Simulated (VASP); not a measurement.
# TiPd (Pm-3m) in VASP: further runs

Runs on TiPd. Level: PBEsol. Tasks: single point.

Everything below comes from runs of VASP 6.6.1. Logs are shortened: lines on timing, memory, paths and dates and some standing lists are left out, and cuts for length are marked.

**1. The cell of the first run**

It takes space group Pm-3m (No. 221, cubic). The conventional cell has a = 3.115 Å, b = 3.115 Å, c = 3.115 Å, α = 90.00°, β = 90.00°, γ = 90.00°. Ti (site symmetry m-3m) is surrounded by 8 Pd at 2.70 Å. Around Pd (site symmetry m-3m) lie 8 Ti at 2.70 Å.

**2. Single point, PBEsol (volume scaled by 0.94)**

INCAR

```
  PREC = Accurate
  ENCUT = 520
  EDIFF = 1E-6
  ISMEAR = -1
  SIGMA = 0.08
  LREAL = F
  LASPH = T
  NELM = 60
  ALGO = Normal
  ISIF = 2
  LWAVE = F
  LCHARG = F
  GGA = PS
  NBANDS = 18
```

KPOINTS

```
regular mesh
0
Gamma
  13 13 13
```

POSCAR

```
TiPd
1.0
    3.1150838257      0.0000000000      0.0000000000
    0.0000000000      3.1150838257      0.0000000000
    0.0000000000      0.0000000000      3.1150838257
Ti Pd
1 1
Direct
    0.5000000000      0.5000000000      0.5000000000
    0.0000000000      0.0000000000      0.0000000000
```

Potentials or basis: VASP PAW PBE potentials, release 64 (Ti_sv, Pd).

Launch:

```console
$ cat potpaw_PBE.64/Ti_sv/POTCAR potpaw_PBE.64/Pd/POTCAR > POTCAR
$ mpirun -np 1 vasp_std > vasp.out
```

OUTCAR:

```text
PREC = Accurate
   ENCUT = 520
   EDIFF = 1E-6
   ISMEAR = -1
   LREAL = F
   LASPH = T
   NELM = 60
   ISIF = 2
   GGA = PS

 ion  position               nearest neighbor table
   1  0.500  0.500  0.500-   2 2.70   2 2.70   2 2.70   2 2.70   2 2.70   2 2.70   2 2.70   2 2.70

   2  0.000  0.000  0.000-   1 2.70   1 2.70   1 2.70   1 2.70   1 2.70   1 2.70   1 2.70   1 2.70

  LATTYP: Found a simple cubic cell.
 ALAT       =     3.1150838257

  Lattice vectors:

 A1 = (   3.1150838257,   0.0000000000,   0.0000000000)
 A2 = (   0.0000000000,   3.1150838257,   0.0000000000)
 A3 = (   0.0000000000,   0.0000000000,   3.1150838257)

Analysis of symmetry for initial positions (statically):
=====================================================================
 Subroutine PRICEL returns:
 Original cell was already a primitive cell.

 Routine SETGRP: Setting up the symmetry group for a
 simple cubic supercell.

 Subroutine GETGRP returns: Found 48 space group operations
 (whereof 48 operations were pure point group operations)
 out of a pool of 48 trial point group operations.

The static configuration has the point symmetry O_h .

Analysis of symmetry for dynamics (positions and initial velocities):
=====================================================================
 Subroutine PRICEL returns:
 Original cell was already a primitive cell.

 Routine SETGRP: Setting up the symmetry group for a
 simple cubic supercell.

 Subroutine GETGRP returns: Found 48 space group operations
 (whereof 48 operations were pure point group operations)
 out of a pool of 48 trial point group operations.

The dynamic configuration has the point symmetry O_h .

 Subroutine INISYM returns: Found 48 space group operations
 (whereof 48 operations are pure point group operations),
 and found     1 'primitive' translations

----------------------------------------------------------------------------------------

                                     Primitive cell

  volume of cell :      30.2280

  direct lattice vectors                    reciprocal lattice vectors
     3.115083826  0.000000000  0.000000000     0.321018649  0.000000000  0.000000000
     0.000000000  3.115083826  0.000000000     0.000000000  0.321018649  0.000000000
     0.000000000  0.000000000  3.115083826     0.000000000  0.000000000  0.321018649

  length of vectors
     3.115083826  3.115083826  3.115083826     0.321018649  0.321018649  0.321018649

  position of ions in fractional coordinates (direct lattice)
     0.500000000  0.500000000  0.500000000
     0.000000000  0.000000000  0.000000000

  ion indices of the primitive-cell ions
   primitive index   ion index
                 1           1
                 2           2

----------------------------------------------------------------------------------------

 KPOINTS: regular mesh

Automatic generation of k-mesh.
 Grid dimensions read from file:
 generate k-points for:   13   13   13

 Generating k-lattice:

  Cartesian coordinates                     Fractional coordinates (reciprocal lattice)
     0.024693742  0.000000000  0.000000000     0.076923077  0.000000000  0.000000000
     0.000000000  0.024693742  0.000000000     0.000000000  0.076923077  0.000000000
     0.000000000  0.000000000  0.024693742     0.000000000  0.000000000  0.076923077

  Length of vectors
     0.024693742  0.024693742  0.024693742

  Shift w.r.t. Gamma in fractional coordinates (k-lattice)
     0.000000000  0.000000000  0.000000000

 Subroutine IBZKPT returns following result:
 ===========================================

 Found     84 irreducible k-points:

 Following reciprocal coordinates:
            Coordinates               Weight
  0.000000  0.000000  0.000000      1.000000
  0.076923  0.000000  0.000000      6.000000
  0.153846  0.000000  0.000000      6.000000
  0.230769  0.000000  0.000000      6.000000
  0.307692  0.000000  0.000000      6.000000
  0.384615  0.000000  0.000000      6.000000
[... 16 lines left out ...]
  0.307692  0.307692  0.000000     12.000000
  0.384615  0.307692  0.000000     24.000000
 [... further k-points ...]
   k-points           NKPTS =     84   k-points in BZ     NKDIM =     84   number of bands    NBANDS=     18
   number of dos      NEDOS =    301   number of ions     NIONS =      2
   total plane-waves  NPLWV =  13824
   dimension x,y,z NGX =    24 NGY =   24 NGZ =   24
   dimension x,y,z NGXF=    48 NGYF=   48 NGZF=   48
   ions per type =               1   1
   NGX,Y,Z   is equivalent  to a cutoff of  12.81, 12.81, 12.81 a.u.
   NGXF,Y,Z  is equivalent  to a cutoff of  25.62, 25.62, 25.62 a.u.
 SYSTEM =  unknown system
   PREC   = accura    normal or accurate (medium, high low for compatibility)
   ISTART =      0    job   : 0-new  1-cont  2-samecut
   ICHARG =      2    charge: 1-file 2-atom 10-const
   ISPIN  =      1    spin polarized calculation?
   LNONCOLLINEAR =      F non collinear calculations
   LSORBIT =      F    spin-orbit coupling
   LASPH  =      T    aspherical Exc in radial PAW
   ENCUT  =  520.0 eV  38.22 Ry    6.18 a.u.   5.79  5.79  5.79*2*pi/ulx,y,z
   NELM   =     60;   NELMIN=  2; NELMDL= -5     # of ELM steps
   EDIFF  = 0.1E-05   stopping-criterion for ELM
   LREAL  =      F    real-space projection
   EDIFFG = 0.1E-04   stopping-criterion for IOM
   NSW    =      0    number of steps for IOM
   IBRION =     -1    ionic relax: 0-MD 1-quasi-New 2-CG
   NFREE  =      0    steps in history (QN), initial steepest desc. (CG)
   ISIF   =      2    stress and relaxation
   ISYM   =      2    0-nonsym 1-usesym 2-fastsym
   POTIM  = 0.5000    time-step for ionic-motion
   TEBEG  =    0.0;   TEEND  =   0.0 temperature during run
   PSTRESS=    0.0 pullay stress
   NELECT =      22.0000    total number of electrons
   NUPDOWN=      -1.0000    fix difference up-down
   EMIN   =  10.00;   EMAX   =-10.00  energy-range for DOS
   EFERMI =   0.00;   METHOD = LEGACY
   ISMEAR =    -1;   SIGMA  =   0.08  broadening in eV -4-tet -1-fermi 0-gaus
   EFERMI_NEDOS =   21; number of points for ismear=-14 and -15
   IALGO  =     38    algorithm
   IMIX   =      4    mixing-type and parameters
     AMIX     =   0.40;   BMIX     =  1.00
     AMIX_MAG =   1.60;   BMIX_MAG =  1.00
  volume/ion in A,a.u.               =      15.11       101.99
  Fermi-wavevector in a.u.,A,eV,Ry     =   1.472581  2.782775 29.504180  2.168496
  Thomas-Fermi vector in A             =   2.587579
   LORBIT       =      0    0 simple, 1 ext, 2 COOP (PROOUT), +10 PAW based schemes
   GGA     = PS    functional components
   LHFCALC =     F    Hartree Fock is set to
   AEXX    =    0.0000 exact exchange contribution
   IVDW    =     0    specifies the selected vdW correction
   LEPSILON=     F    determine dielectric tensor
   LRPA    =     F    only Hartree local field effects (RPA)
 non-spin polarized calculation
  energy-cutoff  :      520.00
  volume of cell :       30.23
 maximum number of plane-waves:       840
 NGX is ok and might be reduce to    24
   NGX = 11   NGY = 11   NGZ = 11

 number of electron      22.0000006 magnetization

 Free energy of the ion-electron system (eV)
  ---------------------------------------------------
  ext. energy  EPLUGINS =         0.00000000
  ---------------------------------------------------
  free energy    TOTEN  =       -15.28199519 eV

  energy without entropy =      -15.21921601  energy(sigma->0) =      -15.25060560

 E-fermi :  10.3665     XC(G=0): -12.7900

 val. band max:       10.3656551005   @ k =   0.3846   0.3846   0.0769
 cond. band min:      10.3793361682   @ k =   0.3846   0.1538   0.1538
 fundamental gap:      0.0136810677
 Fermi energy:        10.3664561235

 k-point     1 :       0.0000    0.0000    0.0000
  band No.  band energies     occupation
      1     -46.8422      2.00000
      2     -23.0870      2.00000
      3     -23.0870      2.00000
      4     -23.0870      2.00000
      5       2.7166      2.00000
      6       4.8462      2.00000
[... 10 lines left out ...]
     17      18.6378      0.00000
     18      18.6378      0.00000

 k-point     2 :       0.0769    0.0000    0.0000
  band No.  band energies     occupation
      1     -46.8411      2.00000
      2     -23.0988      2.00000
      3     -23.0864      2.00000
      4     -23.0864      2.00000
      5       2.8299      2.00000
      6       4.8891      2.00000
[... 10 lines left out ...]
     17      18.9379      0.00000
     18      18.9379      0.00000

 k-point     3 :       0.1538    0.0000    0.0000
  band No.  band energies     occupation
      1     -46.8379      2.00000
      2     -23.1316      2.00000
      3     -23.0847      2.00000
      4     -23.0847      2.00000
      5       3.1600      2.00000
      6       5.0133      2.00000
[... 10 lines left out ...]
     17      19.7455      0.00000
     18      19.7455      0.00000

 k-point     4 :       0.2308    0.0000    0.0000
  band No.  band energies     occupation
      1     -46.8334      2.00000
      2     -23.1776      2.00000
      3     -23.0823      2.00000
      4     -23.0823      2.00000
      5       3.6727      2.00000
      6       5.2041      2.00000
[... 375 lines left out ...]
      4     -23.0676      2.00000
      5       5.2282      2.00000
      6       5.4358      2.00000
[... 10 lines left out ...]
     17      20.5625      0.00000
     18      21.9662      0.00000

 k-point    23 :       0.3077    0.3077    0.0000
  band No.  band energies     occupation
      1     -46.8168      2.00000
      2     -23.2126      2.00000
      3     -23.2023      2.00000
      4     -23.0681      2.00000
      5       4.8903      2.00000
      6       5.4170      2.00000
[... 10 lines left out ...]
     17      18.3571      0.00000
     18      22.8534      0.00000

 k-point    24 :       0.3846    0.3077    0.0000
  band No.  band energies     occupation
      1     -46.8133      2.00000
      2     -23.2445      2.00000
      3     -23.2017      2.00000
      4     -23.0648      2.00000
      5       4.9836      2.00000
      6       5.2904      2.00000
[... 10 lines left out ...]
     17      18.6980      0.00000
     18      21.6604      0.00000

 [... further k-points ...]

------------------------ aborting loop because EDIFF is reached ----------------------------------------

  FORCE on cell =-STRESS in cart. coord.  units (eV):
  Direction    XX          YY          ZZ          XY          YZ          ZX
  --------------------------------------------------------------------------------------
  -------------------------------------------------------------------------------------
  Total        0.5633802      0.5633802      0.5633802      0.0000000      0.0000000     -0.0000000
  in kB       29.8609021     29.8609021     29.8609021      0.0000000      0.0000000     -0.0000000
  external PRESSURE =      29.8609021 kB  Pullay stress =       0.0000000 kB

 VOLUME and BASIS-vectors are now :
 -----------------------------------------------------------------------------
  energy-cutoff  :      520.00
  volume of cell :       30.23
      direct lattice vectors                 reciprocal lattice vectors
     3.115083826  0.000000000  0.000000000     0.321018649  0.000000000  0.000000000
     0.000000000  3.115083826  0.000000000     0.000000000  0.321018649  0.000000000
     0.000000000  0.000000000  3.115083826     0.000000000  0.000000000  0.321018649

 POSITION                                       TOTAL-FORCE (eV/Angst)
 -----------------------------------------------------------------------------------
      1.55754      1.55754      1.55754         0.000000      0.000000      0.000000
      0.00000      0.00000      0.00000         0.000000      0.000000      0.000000
 -----------------------------------------------------------------------------------
    total drift:                                0.000000      0.000000     -0.000000

  FREE ENERGIE OF THE ION-ELECTRON SYSTEM (eV)
  ---------------------------------------------------
  free  energy   TOTEN  =       -15.2819951866 eV

  energy  without entropy=      -15.2192160109  energy(sigma->0) =      -15.25060560
```

It took 16 s on 1 thread of Intel Xeon Platinum 8488C (Sapphire Rapids), shared host; peak memory 0.17 GiB.

Results:

* Free energy: -15.2820 eV
* Pressure: 3.0 GPa
* Band gap on the k mesh: none (metal or under the smearing width)

Caveat: the PAW data sets were made with another functional, which shifts forces and pressure a little.

**3. Single point, PBEsol (volume scaled by 0.96)**

INCAR

```
PREC = Accurate ; ENCUT = 520
EDIFF = 1E-7 ; ISMEAR = -1
SIGMA = 0.08 ; LREAL = F
LASPH = T ; NELM = 60
ALGO = Normal ; ISIF = 2
LWAVE = F ; LCHARG = F
GGA = PS ; NBANDS = 18
```

KPOINTS is that of step 2.

POSCAR

```
TiPd
1.0
    3.1370217586      0.0000000000      0.0000000000
    0.0000000000      3.1370217586      0.0000000000
    0.0000000000      0.0000000000      3.1370217586
Ti Pd
1 1
Direct
    0.5000000000      0.5000000000      0.5000000000
    0.0000000000      0.0000000000      0.0000000000
```

Potentials or basis: VASP PAW PBE potentials, release 64 (Ti_sv, Pd).

Launch:

```console
$ cat potpaw_PBE.64/Ti_sv/POTCAR potpaw_PBE.64/Pd/POTCAR > POTCAR
$ mpirun -np 1 vasp_std > vasp.out
```

Wall time 20 s (1 thread of Intel Xeon Platinum 8488C (Sapphire Rapids), shared host); peak memory 0.17 GiB.

Results (log left out):

- Free energy: -15.2867 eV
- Pressure: -0.7 GPa
- Band gap on the k mesh: none (metal or under the smearing width)

Levels at points of the mesh, in eV from the Fermi level:
| k point | band 8 | band 9 | band 10 | band 11 | band 12 | band 13 | band 14 | band 15 |
| --- | --- | --- | --- | --- | --- | --- | --- | --- |
| (0.00, 0.00, 0.00) | -3.13 | -3.13 | -3.13 | 0.48 | 0.48 | 2.25 | 2.25 | 2.25 |

Caveat: the PAW data sets were made with another functional, which shifts forces and pressure a little.
